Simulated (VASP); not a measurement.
# HfGeTe (P4/nmm) in VASP: further runs

Runs on HfGeTe. Level: PBEsol. Tasks: single point.

Everything below comes from runs of VASP 6.6.1. Logs are shortened: lines on timing, memory, paths and dates and some standing lists are left out, and cuts for length are marked.

## Step 1: The cell of the first run

The structure is tetragonal, space group P4/nmm (No. 129). Conventional cell: a = 3.838 Å, b = 3.838 Å, c = 8.444 Å, α = 90.00°, β = 90.00°, γ = 90.00°. Hf (site symmetry 4mm) has 4 Ge at 2.83 Å and 5 Te at 2.93 to 3.15 Å and 4 Hf at 3.84 Å within 3.9 Å. Ge (site symmetry -4m2) has 8 Ge at 2.71 to 3.84 Å and 4 Hf at 2.83 Å and 4 Te at 3.73 Å within 3.9 Å. Within 3.9 Å of Te (site symmetry 4mm) lie 5 Hf at 2.93 to 3.15 Å and 8 Te at 3.39 to 3.84 Å and 4 Ge at 3.73 Å.

## Step 2: Single point, PBEsol

File INCAR:

```
ALGO     = Normal         # electronic algorithm
EDIFF    = 1E-6           # SCF threshold, eV
ENCUT    = 520            # plane-wave cutoff, eV
GGA      = PS             # functional
ISIF     = 2              # what is computed and relaxed
ISMEAR   = 0              # smearing method
LASPH    = True           # aspherical terms in the spheres
LCHARG   = True           # write CHGCAR
LELF     = True           # ELF
LREAL    = False          # projectors in reciprocal space
LVHAR    = True         
LWAVE    = False          # write WAVECAR
NBANDS   = 39             # bands
NELM     = 80             # most SCF steps
PREC     = Accurate       # precision mode
SIGMA    = 0.1            # smearing width, eV
```

File KPOINTS:

```
k-points
0
Gamma
  10 10 4
```

File POSCAR:

```
HfGeTe
1.0
    3.8379887521      0.0000000000      0.0000000000
    0.0000000000      3.8379887521      0.0000000000
    0.0000000000      0.0000000000      8.4439621886
Hf Ge Te
2 2 2
Direct
    0.0000000000      0.5000000000      0.2470326211
    0.5000000000      0.0000000000      0.7529673789
    0.0000000000      0.0000000000      0.0000000000
    0.5000000000      0.5000000000      0.0000000000
    0.0000000000      0.5000000000      0.6206532519
    0.5000000000      0.0000000000      0.3793467481
```

Potentials or basis: VASP PAW PBE potentials, release 64 (Hf_pv, Ge_d, Te).

The run is started by

```sh
$ cat potpaw_PBE.64/Hf_pv/POTCAR potpaw_PBE.64/Ge_d/POTCAR potpaw_PBE.64/Te/POTCAR > POTCAR
$ mpirun -np 1 vasp_std > vasp.out
```

OUTCAR:

```text
EDIFF = 1E-6
   ENCUT = 520
   GGA = PS
   ISIF = 2
   ISMEAR = 0
   LASPH = True
   LREAL = False
   NELM = 80
   PREC = Accurate

 ion  position               nearest neighbor table
   1  0.000  0.500  0.247-   3 2.83   4 2.83   3 2.83   4 2.83   6 2.93   6 2.93   6 2.93   6 2.93
                             5 3.15
   2  0.500  0.000  0.753-   3 2.83   4 2.83   4 2.83   3 2.83   5 2.93   5 2.93   5 2.93   5 2.93
                             6 3.15
   3  0.000  0.000  0.000-   4 2.71   4 2.71   4 2.71   4 2.71   2 2.83   2 2.83   1 2.83   1 2.83

   4  0.500  0.500  0.000-   3 2.71   3 2.71   3 2.71   3 2.71   2 2.83   1 2.83   1 2.83   2 2.83

   5  0.000  0.500  0.621-   2 2.93   2 2.93   2 2.93   2 2.93   1 3.15   6 3.39   6 3.39   6 3.39
                             6 3.39
   6  0.500  0.000  0.379-   1 2.93   1 2.93   1 2.93   1 2.93   2 3.15   5 3.39   5 3.39   5 3.39
                             5 3.39

  LATTYP: Found a simple tetragonal cell.
 ALAT       =     3.8379887521
 C/A-ratio  =     2.2001008169

  Lattice vectors:

 A1 = (   3.8379887521,   0.0000000000,   0.0000000000)
 A2 = (   0.0000000000,   3.8379887521,   0.0000000000)
 A3 = (   0.0000000000,   0.0000000000,   8.4439621886)

Analysis of symmetry for initial positions (statically):
=====================================================================
 Subroutine PRICEL returns:
 Original cell was already a primitive cell.

 Routine SETGRP: Setting up the symmetry group for a
 simple tetragonal supercell.

 Subroutine GETGRP returns: Found 16 space group operations
 (whereof  8 operations were pure point group operations)
 out of a pool of 16 trial point group operations.

The static configuration has the point symmetry D_2d.
 The point group associated with its full space group is D_4h.

Analysis of symmetry for dynamics (positions and initial velocities):
=====================================================================
 Subroutine PRICEL returns:
 Original cell was already a primitive cell.

 Routine SETGRP: Setting up the symmetry group for a
 simple tetragonal supercell.

 Subroutine GETGRP returns: Found 16 space group operations
 (whereof  8 operations were pure point group operations)
 out of a pool of 16 trial point group operations.

The dynamic configuration has the point symmetry D_2d.
 The point group associated with its full space group is D_4h.

 Subroutine INISYM returns: Found 16 space group operations
 (whereof  8 operations are pure point group operations),
 and found     1 'primitive' translations

----------------------------------------------------------------------------------------

                                     Primitive cell

  volume of cell :     124.3809

  direct lattice vectors                    reciprocal lattice vectors
     3.837988752  0.000000000  0.000000000     0.260553135  0.000000000  0.000000000
     0.000000000  3.837988752  0.000000000     0.000000000  0.260553135  0.000000000
     0.000000000  0.000000000  8.443962189     0.000000000  0.000000000  0.118427816

  length of vectors
     3.837988752  3.837988752  8.443962189     0.260553135  0.260553135  0.118427816

  position of ions in fractional coordinates (direct lattice)
     0.000000000  0.500000000  0.247032621
     0.500000000  0.000000000  0.752967379
     0.000000000  0.000000000  0.000000000
     0.500000000  0.500000000  0.000000000
     0.000000000  0.500000000  0.620653252
     0.500000000  0.000000000  0.379346748

  ion indices of the primitive-cell ions
   primitive index   ion index
                 1           1
                 2           2
                 3           3
                 4           4
                 5           5
                 6           6

----------------------------------------------------------------------------------------

 KPOINTS: k-points

Automatic generation of k-mesh.
 Grid dimensions read from file:
 generate k-points for:   10   10    4

 Generating k-lattice:

  Cartesian coordinates                     Fractional coordinates (reciprocal lattice)
     0.026055313  0.000000000  0.000000000     0.100000000  0.000000000  0.000000000
     0.000000000  0.026055313  0.000000000     0.000000000  0.100000000  0.000000000
     0.000000000  0.000000000  0.029606954     0.000000000  0.000000000  0.250000000

  Length of vectors
     0.026055313  0.026055313  0.029606954

  Shift w.r.t. Gamma in fractional coordinates (k-lattice)
     0.000000000  0.000000000  0.000000000

 Subroutine IBZKPT returns following result:
 ===========================================

 Found     63 irreducible k-points:

 Following reciprocal coordinates:
            Coordinates               Weight
  0.000000  0.000000  0.000000      1.000000
  0.100000  0.000000  0.000000      4.000000
  0.200000  0.000000  0.000000      4.000000
  0.300000  0.000000  0.000000      4.000000
  0.400000  0.000000  0.000000      4.000000
  0.500000  0.000000  0.000000      2.000000
[... 16 lines left out ...]
  0.100000  0.000000  0.250000      8.000000
  0.200000  0.000000  0.250000      8.000000
 [... further k-points ...]
   k-points           NKPTS =     63   k-points in BZ     NKDIM =     63   number of bands    NBANDS=     39
   number of dos      NEDOS =    301   number of ions     NIONS =      6
   total plane-waves  NPLWV =  57600
   dimension x,y,z NGX =    30 NGY =   30 NGZ =   64
   dimension x,y,z NGXF=    60 NGYF=   60 NGZF=  128
   ions per type =               2   2   2
   NGX,Y,Z   is equivalent  to a cutoff of  12.99, 12.99, 12.60 a.u.
   NGXF,Y,Z  is equivalent  to a cutoff of  25.99, 25.99, 25.20 a.u.
 SYSTEM =  unknown system
   PREC   = accura    normal or accurate (medium, high low for compatibility)
   ISTART =      0    job   : 0-new  1-cont  2-samecut
   ICHARG =      2    charge: 1-file 2-atom 10-const
   ISPIN  =      1    spin polarized calculation?
   LNONCOLLINEAR =      F non collinear calculations
   LSORBIT =      F    spin-orbit coupling
   LASPH  =      T    aspherical Exc in radial PAW
   ENCUT  =  520.0 eV  38.22 Ry    6.18 a.u.   7.14  7.14 15.70*2*pi/ulx,y,z
   NELM   =     80;   NELMIN=  2; NELMDL= -5     # of ELM steps
   EDIFF  = 0.1E-05   stopping-criterion for ELM
   LREAL  =      F    real-space projection
   EDIFFG = 0.1E-04   stopping-criterion for IOM
   NSW    =      0    number of steps for IOM
   IBRION =     -1    ionic relax: 0-MD 1-quasi-New 2-CG
   NFREE  =      0    steps in history (QN), initial steepest desc. (CG)
   ISIF   =      2    stress and relaxation
   ISYM   =      2    0-nonsym 1-usesym 2-fastsym
   POTIM  = 0.5000    time-step for ionic-motion
   TEBEG  =    0.0;   TEEND  =   0.0 temperature during run
   PSTRESS=    0.0 pullay stress
   NELECT =      60.0000    total number of electrons
   NUPDOWN=      -1.0000    fix difference up-down
   EMIN   =  10.00;   EMAX   =-10.00  energy-range for DOS
   EFERMI =   0.00;   METHOD = LEGACY
   ISMEAR =     0;   SIGMA  =   0.10  broadening in eV -4-tet -1-fermi 0-gaus
   EFERMI_NEDOS =   21; number of points for ismear=-14 and -15
   IALGO  =     38    algorithm
   IMIX   =      4    mixing-type and parameters
     AMIX     =   0.40;   BMIX     =  1.00
     AMIX_MAG =   1.60;   BMIX_MAG =  1.00
  volume/ion in A,a.u.               =      20.73       139.89
  Fermi-wavevector in a.u.,A,eV,Ry     =   1.283928  2.426272 22.428813  1.648471
  Thomas-Fermi vector in A             =   2.416152
   LORBIT       =      0    0 simple, 1 ext, 2 COOP (PROOUT), +10 PAW based schemes
   GGA     = PS    functional components
   LHFCALC =     F    Hartree Fock is set to
   AEXX    =    0.0000 exact exchange contribution
   IVDW    =     0    specifies the selected vdW correction
   LEPSILON=     F    determine dielectric tensor
   LRPA    =     F    only Hartree local field effects (RPA)
 non-spin polarized calculation
 Gauss-broadening in eV      SIGMA  =   0.10
  energy-cutoff  :      520.00
  volume of cell :      124.38
 maximum number of plane-waves:      3372
 NGX is ok and might be reduce to    30
   NGX = 15   NGY = 15   NGZ = 31

 number of electron      59.9999997 magnetization

 Free energy of the ion-electron system (eV)
  ---------------------------------------------------
  ext. energy  EPLUGINS =         0.00000000
  ---------------------------------------------------
  free energy    TOTEN  =       -42.39888881 eV

  energy without entropy =      -42.39252481  energy(sigma->0) =      -42.39570681

 E-fermi :   8.0503     XC(G=0): -11.4008

 val. band max:        7.9931140326   @ k =   0.4000   0.0000   0.2500
 cond. band min:       8.0581741032   @ k =   0.2000   0.2000   0.0000
 fundamental gap:      0.0650600706
 Fermi energy:         8.0502809246

 k-point     1 :       0.0000    0.0000    0.0000
  band No.  band energies     occupation
      1     -23.2995      2.00000
      2     -23.2995      2.00000
      3     -23.2990      2.00000
      4     -23.2990      2.00000
      5     -23.2616      2.00000
      6     -23.2479      2.00000
[... 31 lines left out ...]
     38      12.4045      0.00000
     39      12.5283      0.00000

 k-point     2 :       0.1000    0.0000    0.0000
  band No.  band energies     occupation
      1     -23.3065      2.00000
      2     -23.3061      2.00000
      3     -23.2988      2.00000
      4     -23.2983      2.00000
      5     -23.2605      2.00000
      6     -23.2474      2.00000
[... 31 lines left out ...]
     38      12.0237      0.00000
     39      12.4840      0.00000

 k-point     3 :       0.2000    0.0000    0.0000
  band No.  band energies     occupation
      1     -23.3248      2.00000
      2     -23.3245      2.00000
      3     -23.2967      2.00000
      4     -23.2963      2.00000
      5     -23.2575      2.00000
      6     -23.2464      2.00000
[... 31 lines left out ...]
     38      11.3821      0.00000
     39      12.5495      0.00000

 k-point     4 :       0.3000    0.0000    0.0000
  band No.  band energies     occupation
      1     -23.3473      2.00000
      2     -23.3471      2.00000
      3     -23.2941      2.00000
      4     -23.2938      2.00000
      5     -23.2535      2.00000
      6     -23.2454      2.00000
[... 31 lines left out ...]
     38      11.0611      0.00000
     39      12.1035      0.00000
[... 754 lines left out ...]
     38      11.9873      0.00000
     39      12.1359      0.00000

 k-point    23 :       0.1000    0.0000    0.2500
  band No.  band energies     occupation
      1     -23.3067      2.00000
      2     -23.3060      2.00000
      3     -23.2989      2.00000
      4     -23.2981      2.00000
      5     -23.2586      2.00000
      6     -23.2493      2.00000
[... 31 lines left out ...]
     38      11.8624      0.00000
     39      12.3751      0.00000

 k-point    24 :       0.2000    0.0000    0.2500
  band No.  band energies     occupation
      1     -23.3250      2.00000
      2     -23.3244      2.00000
      3     -23.2968      2.00000
      4     -23.2961      2.00000
      5     -23.2558      2.00000
      6     -23.2480      2.00000
[... 31 lines left out ...]
     38      11.4188      0.00000
     39      12.1658      0.00000

 [... further k-points ...]

------------------------ aborting loop because EDIFF is reached ----------------------------------------

  FORCE on cell =-STRESS in cart. coord.  units (eV):
  Direction    XX          YY          ZZ          XY          YZ          ZX
  --------------------------------------------------------------------------------------
  -------------------------------------------------------------------------------------
  Total       -0.0865203     -0.0865203     -0.1306279      0.0000000      0.0000000      0.0000000
  in kB       -1.1144866     -1.1144866     -1.6826463      0.0000000      0.0000000      0.0000000
  external PRESSURE =      -1.3038732 kB  Pullay stress =       0.0000000 kB

 VOLUME and BASIS-vectors are now :
 -----------------------------------------------------------------------------
  energy-cutoff  :      520.00
  volume of cell :      124.38
      direct lattice vectors                 reciprocal lattice vectors
     3.837988752  0.000000000  0.000000000     0.260553135  0.000000000  0.000000000
     0.000000000  3.837988752  0.000000000     0.000000000  0.260553135  0.000000000
     0.000000000  0.000000000  8.443962189     0.000000000  0.000000000  0.118427816

 POSITION                                       TOTAL-FORCE (eV/Angst)
 -----------------------------------------------------------------------------------
      0.00000      1.91899      2.08593        -0.000000      0.000000     -0.010739
      1.91899      0.00000      6.35803         0.000000      0.000000      0.010739
      0.00000      0.00000      0.00000        -0.000000     -0.000000      0.000000
      1.91899      1.91899      0.00000        -0.000000      0.000000      0.000000
      0.00000      1.91899      5.24077         0.000000      0.000000     -0.001011
      1.91899      0.00000      3.20319         0.000000      0.000000      0.001011
 -----------------------------------------------------------------------------------
    total drift:                                0.000000      0.000000      0.000000

  FREE ENERGIE OF THE ION-ELECTRON SYSTEM (eV)
  ---------------------------------------------------
  free  energy   TOTEN  =       -42.3988888138 eV

  energy  without entropy=      -42.3925248103  energy(sigma->0) =      -42.39570681
```

It took 3.9 min on 1 thread of Intel Xeon Platinum 8488C (Sapphire Rapids), shared host; peak memory 0.41 GiB.

Results:

| Property | Result |
| --- | --- |
| Free energy | -42.3989 eV |
| Pressure | -0.1 GPa |
| Largest force | 0.011 eV/Å |
| Band gap on the k mesh | zero (bands 30 and 31 overlap by 0.47 eV) |

Forces in eV/Å, atoms in the order of the input:
```
Hf   0.000  0.000 -0.011
Hf   0.000  0.000  0.011
Ge   0.000  0.000  0.000
Ge   0.000  0.000  0.000
Te   0.000  0.000 -0.001
Te   0.000  0.000  0.001
```

Levels at points of the mesh, in eV from the Fermi level:
```tsv
k point	band 27	band 28	band 29	band 30	band 31	band 32	band 33	band 34
(0.00, 0.00, 0.00)	-2.22	-1.09	-1.09	-0.48	-0.17	0.05	1.32	1.45
(0.50, 0.00, 0.00)	-1.87	-1.87	-0.74	-0.74	0.45	0.45	1.83	1.83
(0.50, 0.50, 0.00)	-3.61	-3.61	-2.16	-2.16	2.18	2.18	2.86	2.86
(0.00, 0.00, 0.50)	-2.38	-2.37	-0.98	-0.98	0.30	0.31	1.38	1.39
(0.50, 0.00, 0.50)	-1.32	-1.32	-0.41	-0.41	0.87	0.87	1.73	1.73
(0.50, 0.50, 0.50)	-3.10	-3.10	-2.22	-2.22	0.97	0.97	2.41	2.41
```

Caveat: the PAW data sets were made with another functional, which shifts forces and pressure a little; spin-orbit coupling is left out, which moves the levels of the heavy elements.

## Step 3: Single point, PBEsol (21.35 Å³/atom)

This run uses another cell than the first one, of 21.35 Å³/atom.

File INCAR:

```
  PREC = Accurate
  ENCUT = 520
  EDIFF = 1E-6
  ISMEAR = 0
  SIGMA = 0.1
  LREAL = F
  LASPH = T
  NELM = 80
  ALGO = Normal
  ISIF = 2
  LWAVE = F
  LCHARG = F
  GGA = PS
  NBANDS = 39
```

File KPOINTS:

```
Automatic mesh
0
Gamma
  10 10 4
```

File POSCAR:

```
HfGeTe
1.0
    3.8722423476      0.0000000000      0.0000000000
    0.0000000000      3.8722423476      0.0000000000
    0.0000000000      0.0000000000      8.5440904942
Hf Ge Te
2 2 2
Direct
    0.0000000000      0.5000000000      0.2458932516
    0.5000000000      0.0000000000      0.7541067484
    0.0000000000      0.0000000000      0.0000000000
    0.5000000000      0.5000000000      0.0000000000
    0.0000000000      0.5000000000      0.6217272011
    0.5000000000      0.0000000000      0.3782727989
```

Potentials or basis: VASP PAW PBE potentials, release 64 (Hf_pv, Ge_d, Te).

The run is started by

```sh
$ cat potpaw_PBE.64/Hf_pv/POTCAR potpaw_PBE.64/Ge_d/POTCAR potpaw_PBE.64/Te/POTCAR > POTCAR
$ mpirun -np 1 vasp_std > vasp.out
```

OUTCAR:

```text
PREC = Accurate
   ENCUT = 520
   EDIFF = 1E-6
   ISMEAR = 0
   LREAL = F
   LASPH = T
   NELM = 80
   ISIF = 2
   GGA = PS

 ion  position               nearest neighbor table
   1  0.000  0.500  0.246-   3 2.86   4 2.86   3 2.86   4 2.86   6 2.96   6 2.96   6 2.96   6 2.96
                             5 3.21
   2  0.500  0.000  0.754-   3 2.86   4 2.86   4 2.86   3 2.86   5 2.96   5 2.96   5 2.96   5 2.96
                             6 3.21
   3  0.000  0.000  0.000-   4 2.74   4 2.74   4 2.74   4 2.74   2 2.86   2 2.86   1 2.86   1 2.86

[... 1225 lines left out ...]
  Total       -2.3686456     -2.3686456     -2.3718833      0.0000000      0.0000000     -0.0000000
  in kB      -29.6223680    -29.6223680    -29.6628584      0.0000000      0.0000000     -0.0000000
  external PRESSURE =     -29.6358648 kB  Pullay stress =       0.0000000 kB

 VOLUME and BASIS-vectors are now :
 -----------------------------------------------------------------------------
  energy-cutoff  :      520.00
  volume of cell :      128.11
      direct lattice vectors                 reciprocal lattice vectors
     3.872242348  0.000000000  0.000000000     0.258248299  0.000000000  0.000000000
     0.000000000  3.872242348  0.000000000     0.000000000  0.258248299  0.000000000
     0.000000000  0.000000000  8.544090494     0.000000000  0.000000000  0.117039959

 POSITION                                       TOTAL-FORCE (eV/Angst)
 -----------------------------------------------------------------------------------
      0.00000      1.93612      2.10093         0.000000      0.000000     -0.004675
      1.93612      0.00000      6.44316        -0.000000      0.000000      0.004675
      0.00000      0.00000      0.00000         0.000000     -0.000000      0.000000
      1.93612      1.93612      0.00000         0.000000      0.000000      0.000000
      0.00000      1.93612      5.31209         0.000000      0.000000      0.008317
      1.93612      0.00000      3.23200         0.000000      0.000000     -0.008317
 -----------------------------------------------------------------------------------
    total drift:                                0.000000      0.000000     -0.000000

  FREE ENERGIE OF THE ION-ELECTRON SYSTEM (eV)
  ---------------------------------------------------
  free  energy   TOTEN  =       -42.3610408303 eV

  energy  without entropy=      -42.3550233699  energy(sigma->0) =      -42.35803210
```

Run time: 3.4 min. Hardware: 1 thread of Intel Xeon Platinum 8488C (Sapphire Rapids), shared host; peak memory 0.42 GiB.

Results:

- Free energy: -42.3610 eV
- Pressure: -3.0 GPa
- Largest force: 0.008 eV/Å
- Band gap on the k mesh: zero (bands 30 and 31 overlap by 0.43 eV)

Forces on the atoms (eV/Å):
```
Hf   0.000  0.000 -0.005
Hf   0.000  0.000  0.005
Ge   0.000  0.000  0.000
Ge   0.000  0.000  0.000
Te   0.000  0.000  0.008
Te   0.000  0.000 -0.008
```

Caveat: the PAW data sets were made with another functional, which shifts forces and pressure a little; spin-orbit coupling is left out, which moves the levels of the heavy elements.

(Part 1 of 2 ends here.)
